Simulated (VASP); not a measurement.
# KTeO3 (Pm-3m) in VASP: notebook

KTeO3 is run at these levels: PBEsol; tasks: single point.

Everything below comes from runs of VASP 6.6.1. Logs are shortened: lines on timing, memory, paths and dates and some standing lists are left out, and cuts for length are marked.

## Step 1: The cell of the first run

It takes space group Pm-3m (No. 221, cubic). The conventional cell has a = 4.114 Å, b = 4.114 Å, c = 4.114 Å, α = 90.00°, β = 90.00°, γ = 90.00°. K (site symmetry m-3m) has 12 O at 2.91 Å and 8 Te at 3.56 Å within 3.8 Å. Within 2.7 Å of Te (site symmetry m-3m) lie 6 O at 2.06 Å. Within 2.7 Å of O (site symmetry 4/mmm) lie 2 Te at 2.06 Å.

## Step 2: Single point, PBEsol

INCAR reads:

```
ALGO = Normal
EDIFF = 1E-6
ENCUT = 600
GGA = PS
GGA_COMPAT = F
ISIF = 2
ISMEAR = 1
LASPH = T
LCHARG = F
LREAL = F
LWAVE = F
NBANDS = 24
NELM = 120
PREC = Accurate
SIGMA = 0.3
```

KPOINTS reads:

```
Automatic mesh
0
Gamma
  6 6 6
  0.5 0.5 0.5
```

POSCAR reads:

```
KTeO3
1.0
    4.1143910000      0.0000000000      0.0000000000
    0.0000000000      4.1143910000      0.0000000000
    0.0000000000      0.0000000000      4.1143910000
K Te O
1 1 3
Direct
    0.0000000000      0.0000000000      0.0000000000
    0.5000000000      0.5000000000      0.5000000000
    0.5000000000      0.5000000000      0.0000000000
    0.0000000000      0.5000000000      0.5000000000
    0.5000000000      0.0000000000      0.5000000000
```

Potentials or basis: VASP PAW PBE potentials, release 64 (K_sv, Te, O).

Launch:

```bash
$ cat potpaw_PBE.64/K_sv/POTCAR potpaw_PBE.64/Te/POTCAR potpaw_PBE.64/O/POTCAR > POTCAR
$ mpirun -np 1 vasp_std > vasp.out
```

OUTCAR:

```text
EDIFF = 1E-6
   ENCUT = 600
   GGA = PS
   ISIF = 2
   ISMEAR = 1
   LASPH = T
   LREAL = F
   NELM = 120
   PREC = Accurate

 ion  position               nearest neighbor table
   1  0.000  0.000  0.000-   2 3.56   2 3.56   2 3.56   2 3.56   2 3.56   2 3.56   2 3.56   2 3.56

   2  0.500  0.500  0.500-   3 2.06   4 2.06   5 2.06   3 2.06   5 2.06   4 2.06   1 3.56   1 3.56
                             1 3.56   1 3.56   1 3.56   1 3.56   1 3.56   1 3.56
   3  0.500  0.500  0.000-   2 2.06   2 2.06
   4  0.000  0.500  0.500-   2 2.06   2 2.06
   5  0.500  0.000  0.500-   2 2.06   2 2.06

  LATTYP: Found a simple cubic cell.
 ALAT       =     4.1143910000

  Lattice vectors:

 A1 = (   4.1143910000,   0.0000000000,   0.0000000000)
 A2 = (   0.0000000000,   4.1143910000,   0.0000000000)
 A3 = (   0.0000000000,   0.0000000000,   4.1143910000)

Analysis of symmetry for initial positions (statically):
=====================================================================
 Subroutine PRICEL returns:
 Original cell was already a primitive cell.

 Routine SETGRP: Setting up the symmetry group for a
 simple cubic supercell.

 Subroutine GETGRP returns: Found 48 space group operations
 (whereof 48 operations were pure point group operations)
 out of a pool of 48 trial point group operations.

The static configuration has the point symmetry O_h .

Analysis of symmetry for dynamics (positions and initial velocities):
=====================================================================
 Subroutine PRICEL returns:
 Original cell was already a primitive cell.

 Routine SETGRP: Setting up the symmetry group for a
 simple cubic supercell.

 Subroutine GETGRP returns: Found 48 space group operations
 (whereof 48 operations were pure point group operations)
 out of a pool of 48 trial point group operations.

The dynamic configuration has the point symmetry O_h .

 Subroutine INISYM returns: Found 48 space group operations
 (whereof 48 operations are pure point group operations),
 and found     1 'primitive' translations

----------------------------------------------------------------------------------------

                                     Primitive cell

  volume of cell :      69.6493

  direct lattice vectors                    reciprocal lattice vectors
     4.114391000  0.000000000  0.000000000     0.243049336  0.000000000  0.000000000
     0.000000000  4.114391000  0.000000000     0.000000000  0.243049336  0.000000000
     0.000000000  0.000000000  4.114391000     0.000000000  0.000000000  0.243049336

  length of vectors
     4.114391000  4.114391000  4.114391000     0.243049336  0.243049336  0.243049336

  position of ions in fractional coordinates (direct lattice)
     0.000000000  0.000000000  0.000000000
     0.500000000  0.500000000  0.500000000
     0.500000000  0.500000000  0.000000000
     0.000000000  0.500000000  0.500000000
     0.500000000  0.000000000  0.500000000

  ion indices of the primitive-cell ions
   primitive index   ion index
                 1           1
                 2           2
                 3           3
                 4           4
                 5           5

----------------------------------------------------------------------------------------

 KPOINTS: Automatic mesh

Automatic generation of k-mesh.
 Grid dimensions read from file:
 generate k-points for:    6    6    6

 Generating k-lattice:

  Cartesian coordinates                     Fractional coordinates (reciprocal lattice)
     0.040508223  0.000000000  0.000000000     0.166666667  0.000000000  0.000000000
     0.000000000  0.040508223  0.000000000     0.000000000  0.166666667  0.000000000
     0.000000000  0.000000000  0.040508223     0.000000000  0.000000000  0.166666667

  Length of vectors
     0.040508223  0.040508223  0.040508223

  Shift w.r.t. Gamma in fractional coordinates (k-lattice)
     0.500000000  0.500000000  0.500000000

 Subroutine IBZKPT returns following result:
 ===========================================

 Found     10 irreducible k-points:

 Following reciprocal coordinates:
            Coordinates               Weight
  0.083333  0.083333  0.083333      8.000000
  0.250000  0.083333  0.083333     24.000000
  0.416667  0.083333  0.083333     24.000000
  0.250000  0.250000  0.083333     24.000000
  0.416667  0.250000  0.083333     48.000000
  0.416667  0.416667  0.083333     24.000000
  0.250000  0.250000  0.250000      8.000000
  0.416667  0.250000  0.250000     24.000000
  0.416667  0.416667  0.250000     24.000000
  0.416667  0.416667  0.416667      8.000000
   k-points           NKPTS =     10   k-points in BZ     NKDIM =     10   number of bands    NBANDS=     24
   number of dos      NEDOS =    301   number of ions     NIONS =      5
   total plane-waves  NPLWV =  46656
   dimension x,y,z NGX =    36 NGY =   36 NGZ =   36
   dimension x,y,z NGXF=    72 NGYF=   72 NGZF=   72
   ions per type =               1   1   3
   NGX,Y,Z   is equivalent  to a cutoff of  14.55, 14.55, 14.55 a.u.
   NGXF,Y,Z  is equivalent  to a cutoff of  29.09, 29.09, 29.09 a.u.
 SYSTEM =  unknown system
   PREC   = accura    normal or accurate (medium, high low for compatibility)
   ISTART =      0    job   : 0-new  1-cont  2-samecut
   ICHARG =      2    charge: 1-file 2-atom 10-const
   ISPIN  =      1    spin polarized calculation?
   LNONCOLLINEAR =      F non collinear calculations
   LSORBIT =      F    spin-orbit coupling
   LASPH  =      T    aspherical Exc in radial PAW
   ENCUT  =  600.0 eV  44.10 Ry    6.64 a.u.   8.22  8.22  8.22*2*pi/ulx,y,z
   NELM   =    120;   NELMIN=  2; NELMDL= -5     # of ELM steps
   EDIFF  = 0.1E-05   stopping-criterion for ELM
   LREAL  =      F    real-space projection
   EDIFFG = 0.1E-04   stopping-criterion for IOM
   NSW    =      0    number of steps for IOM
   IBRION =     -1    ionic relax: 0-MD 1-quasi-New 2-CG
   NFREE  =      0    steps in history (QN), initial steepest desc. (CG)
   ISIF   =      2    stress and relaxation
   ISYM   =      2    0-nonsym 1-usesym 2-fastsym
   POTIM  = 0.5000    time-step for ionic-motion
   TEBEG  =    0.0;   TEEND  =   0.0 temperature during run
   PSTRESS=    0.0 pullay stress
   NELECT =      33.0000    total number of electrons
   NUPDOWN=      -1.0000    fix difference up-down
   EMIN   =  10.00;   EMAX   =-10.00  energy-range for DOS
   EFERMI =   0.00;   METHOD = LEGACY
   ISMEAR =     1;   SIGMA  =   0.30  broadening in eV -4-tet -1-fermi 0-gaus
   EFERMI_NEDOS =   21; number of points for ismear=-14 and -15
   IALGO  =     38    algorithm
   IMIX   =      4    mixing-type and parameters
     AMIX     =   0.40;   BMIX     =  1.00
     AMIX_MAG =   1.60;   BMIX_MAG =  1.00
  volume/ion in A,a.u.               =      13.93        94.00
  Fermi-wavevector in a.u.,A,eV,Ry     =   1.276264  2.411790 22.161853  1.628850
  Thomas-Fermi vector in A             =   2.408930
   LORBIT       =      0    0 simple, 1 ext, 2 COOP (PROOUT), +10 PAW based schemes
   GGA     = PS    functional components
   LHFCALC =     F    Hartree Fock is set to
   AEXX    =    0.0000 exact exchange contribution
   IVDW    =     0    specifies the selected vdW correction
   LEPSILON=     F    determine dielectric tensor
   LRPA    =     F    only Hartree local field effects (RPA)
 non-spin polarized calculation
 Methfessel and Paxton  Order N= 1 SIGMA  =   0.30
  energy-cutoff  :      600.00
  volume of cell :       69.65
 maximum number of plane-waves:      2343
 NGX is ok and might be reduce to    36
   NGX = 17   NGY = 17   NGZ = 17

 number of electron      32.9999989 magnetization

 Free energy of the ion-electron system (eV)
  ---------------------------------------------------
  ext. energy  EPLUGINS =         0.00000000
  ---------------------------------------------------
  free energy    TOTEN  =       -26.82301322 eV

  energy without entropy =      -26.80994229  energy(sigma->0) =      -26.81865624

 E-fermi :   4.3550     XC(G=0): -10.5605

 val. band max:        3.9495274550   @ k =   0.4167   0.0833   0.0833
 cond. band min:       4.3948557847   @ k =   0.4167   0.2500   0.0833
 fundamental gap:      0.4453283298
 Fermi energy:         4.3550261771

 k-point     1 :       0.0833    0.0833    0.0833
  band No.  band energies     occupation
      1     -23.8798      2.00000
      2     -15.7495      2.00000
      3     -12.9611      2.00000
      4     -12.9611      2.00000
      5      -7.5140      2.00000
      6      -7.5140      2.00000
[... 16 lines left out ...]
     23      12.2232      0.00000
     24      12.9818      0.00000

 k-point     2 :       0.2500    0.0833    0.0833
  band No.  band energies     occupation
      1     -23.8723      2.00000
      2     -15.5466      2.00000
      3     -13.3264      2.00000
      4     -12.9515      2.00000
      5      -7.4887      2.00000
      6      -7.4869      2.00000
[... 16 lines left out ...]
     23      12.1651      0.00000
     24      12.8017      0.00000

 k-point     3 :       0.4167    0.0833    0.0833
  band No.  band energies     occupation
      1     -23.8648      2.00000
      2     -15.2586      2.00000
      3     -13.7714      2.00000
      4     -12.9418      2.00000
      5      -7.4630      2.00000
      6      -7.4487      2.00000
[... 16 lines left out ...]
     23      13.0337      0.00000
     24      13.3752      0.00000

 k-point     4 :       0.2500    0.2500    0.0833
  band No.  band energies     occupation
      1     -23.8656      2.00000
      2     -15.3279      2.00000
      3     -13.4256      2.00000
      4     -13.1629      2.00000
      5      -7.4970      2.00000
      6      -7.4779      2.00000
[... 16 lines left out ...]
     23      12.6685      0.00000
     24      13.1924      0.00000

 k-point     5 :       0.4167    0.2500    0.0833
  band No.  band energies     occupation
      1     -23.8590      2.00000
      2     -15.0057      2.00000
      3     -13.7807      2.00000
      4     -13.2255      2.00000
      5      -7.4999      2.00000
      6      -7.4854      2.00000
[... 16 lines left out ...]
     23      13.2667      0.00000
     24      13.6498      0.00000

 k-point     6 :       0.4167    0.4167    0.0833
  band No.  band energies     occupation
      1     -23.8532      2.00000
      2     -14.5944      2.00000
      3     -13.8197      2.00000
      4     -13.6509      2.00000
      5      -7.6641      2.00000
      6      -7.5068      2.00000
[... 16 lines left out ...]
     23      13.7304      0.00000
     24      13.9387      0.00000

 k-point     7 :       0.2500    0.2500    0.2500
  band No.  band energies     occupation
      1     -23.8597      2.00000
      2     -15.1047      2.00000
      3     -13.4065      2.00000
      4     -13.4065      2.00000
      5      -7.5207      2.00000
      6      -7.5207      2.00000
[... 16 lines left out ...]
     23      12.9938      0.00000
     24      13.9211      0.00000

 k-point     8 :       0.4167    0.2500    0.2500
  band No.  band energies     occupation
      1     -23.8538      2.00000
      2     -14.7669      2.00000
      3     -13.7727      2.00000
      4     -13.3872      2.00000
      5      -8.0794      2.00000
      6      -7.5448      2.00000
[... 16 lines left out ...]
     23      13.4476      0.00000
     24      14.0298      0.00000

 k-point     9 :       0.4167    0.4167    0.2500
  band No.  band energies     occupation
      1     -23.8485      2.00000
      2     -14.3816      2.00000
      3     -13.7945      2.00000
      4     -13.6722      2.00000
      5      -8.7570      2.00000
      6      -7.5680      2.00000
[... 16 lines left out ...]
     23      13.7701      0.00000
     24      14.0561      0.00000

 k-point    10 :       0.4167    0.4167    0.4167
  band No.  band energies     occupation
      1     -23.8439      2.00000
      2     -14.0643      2.00000
      3     -13.7689      2.00000
      4     -13.7689      2.00000
      5      -9.6026      2.00000
      6      -7.6282      2.00000
[... 16 lines left out ...]
     23      13.7710      0.00000
     24      13.7710      0.00000

------------------------ aborting loop because EDIFF is reached ----------------------------------------

  FORCE on cell =-STRESS in cart. coord.  units (eV):
  Direction    XX          YY          ZZ          XY          YZ          ZX
  --------------------------------------------------------------------------------------
  -------------------------------------------------------------------------------------
  Total       -1.5162619     -1.5162619     -1.5162619      0.0000000     -0.0000000      0.0000000
  in kB      -34.8793288    -34.8793288    -34.8793288      0.0000000     -0.0000000      0.0000000
  external PRESSURE =     -34.8793288 kB  Pullay stress =       0.0000000 kB

 VOLUME and BASIS-vectors are now :
 -----------------------------------------------------------------------------
  energy-cutoff  :      600.00
  volume of cell :       69.65
      direct lattice vectors                 reciprocal lattice vectors
     4.114391000  0.000000000  0.000000000     0.243049336  0.000000000  0.000000000
     0.000000000  4.114391000  0.000000000     0.000000000  0.243049336  0.000000000
     0.000000000  0.000000000  4.114391000     0.000000000  0.000000000  0.243049336

 POSITION                                       TOTAL-FORCE (eV/Angst)
 -----------------------------------------------------------------------------------
      0.00000      0.00000      0.00000         0.000000      0.000000      0.000000
      2.05720      2.05720      2.05720         0.000000      0.000000      0.000000
      2.05720      2.05720      0.00000         0.000000      0.000000      0.000000
      0.00000      2.05720      2.05720         0.000000      0.000000      0.000000
      2.05720      0.00000      2.05720         0.000000      0.000000      0.000000
 -----------------------------------------------------------------------------------
    total drift:                                0.000000      0.000000      0.000000

  FREE ENERGIE OF THE ION-ELECTRON SYSTEM (eV)
  ---------------------------------------------------
  free  energy   TOTEN  =       -26.8230132172 eV

  energy  without entropy=      -26.8099422857  energy(sigma->0) =      -26.81865624
```

Wall time 29 s (1 thread of Intel Xeon Platinum 8259CL at 2.50GHz (Skylake/Cascade Lake), shared host); peak memory 0.21 GiB.

Results:

```yaml
Free_energy: -26.8230 eV
Pressure: -3.5 GPa
Band_gap_on_the_k_mesh: zero (an odd number of electrons rules out a gap without spin polarisation)
```

Levels at points of the mesh, in eV from the Fermi level:
| k point | band 12 | band 13 | band 14 | band 15 | band 16 | band 17 | band 18 | band 19 | band 20 | band 21 |
| --- | --- | --- | --- | --- | --- | --- | --- | --- | --- | --- |
| (0.08, 0.08, 0.08) | -2.32 | -2.32 | -2.20 | -2.13 | -2.13 | -2.10 | 5.96 | 7.01 | 7.01 | 7.69 |

Caveat: the cell stands under tension; so wide a smearing shifts energies and pressures; the PAW data sets were made with another functional, which shifts forces and pressure a little; spin-orbit coupling is left out, which moves the levels of the heavy elements; an odd number of electrons without spin polarisation forces a metal; a magnetic or distorted state may lie lower.

## Step 3: Single point, PBEsol

INCAR reads:

```
SYSTEM = KTeO3
ALGO     = Normal         ! electronic algorithm
EDIFF    = 1E-6           ! SCF threshold, eV
ENCUT    = 600            ! plane-wave cutoff, eV
GGA      = PS             ! functional
GGA_COMPAT= .FALSE.      
ISIF     = 2              ! what is computed and relaxed
ISMEAR   = 1              ! smearing method
LASPH    = .TRUE.         ! aspherical terms in the spheres
LCHARG   = .FALSE.        ! write CHGCAR
LREAL    = .FALSE.        ! projectors in reciprocal space
LWAVE    = .FALSE.        ! write WAVECAR
NBANDS   = 24             ! bands
NELM     = 120            ! most SCF steps
PREC     = Accurate       ! precision mode
SIGMA    = 0.2            ! smearing width, eV
```

KPOINTS is that of step 2.

POSCAR is that of step 2.

Potentials or basis: VASP PAW PBE potentials, release 64 (K_sv, Te, O).

Launch:

```bash
$ cat potpaw_PBE.64/K_sv/POTCAR potpaw_PBE.64/Te/POTCAR potpaw_PBE.64/O/POTCAR > POTCAR
$ mpirun -np 1 vasp_std > vasp.out
```

Run time: 29 s. Hardware: 1 thread of Intel Xeon Platinum 8259CL at 2.50GHz (Skylake/Cascade Lake), shared host; peak memory 0.21 GiB.

The run converged. Its results:

| Property | Result |
| --- | --- |
| Free energy | -26.8185 eV |
| Pressure | -3.5 GPa |
| Band gap on the k mesh | zero (an odd number of electrons rules out a gap without spin polarisation) |

Levels at points of the mesh, in eV from the Fermi level:
```tsv
k point	band 12	band 13	band 14	band 15	band 16	band 17	band 18	band 19	band 20	band 21
(0.08, 0.08, 0.08)	-2.34	-2.34	-2.22	-2.15	-2.15	-2.12	5.94	6.99	6.99	7.67
```

Caveat: the cell stands under tension; the PAW data sets were made with another functional, which shifts forces and pressure a little; spin-orbit coupling is left out, which moves the levels of the heavy elements; an odd number of electrons without spin polarisation forces a metal; a magnetic or distorted state may lie lower.

The gap in the log of VASP goes by the Fermi energy; the results here count the filled bands.